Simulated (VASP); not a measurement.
A run of VASP 6.6.1:

Contents of INCAR:

```
PREC = Accurate ; ENCUT = 520
EDIFF = 1E-6 ; ISMEAR = 0
SIGMA = 0.1 ; LREAL = F
LASPH = T ; NELM = 100
ALGO = Normal ; ISIF = 2
LWAVE = F ; LCHARG = T
GGA = PE ; LELF = T
LVHAR = T ; NBANDS = 25
```

Contents of KPOINTS:

```
regular mesh
0
Gamma
  6 6 6
```

File POSCAR:

```
ZrTi2
1.0
    4.7244142807      0.0000000000      0.0000000000
   -2.3622071403      4.0914627851      0.0000000000
    0.0000000000      0.0000000000      3.0034453200
Zr Ti
1 2
Direct
    0.0000000000      0.0000000000      0.0000000000
    0.6666666700      0.3333333300      0.5000000000
    0.3333333300      0.6666666700      0.5000000000
```

Potentials or basis: VASP PAW PBE potentials, release 64 (Zr_sv, Ti_sv).

The run is started by

```console
$ cat potpaw_PBE.64/Zr_sv/POTCAR potpaw_PBE.64/Ti_sv/POTCAR > POTCAR
$ mpirun -np 1 vasp_std > vasp.out
```

Hardware: 1 thread of AMD EPYC 9R14 (Zen 4) (shared host).

How long does it take, and how much memory?

Run time: 40 s on 1 thread of AMD EPYC 9R14 (Zen 4), with other jobs on the host, peak memory 0.16 GiB. Counts: scf iterations 15, k points 28.
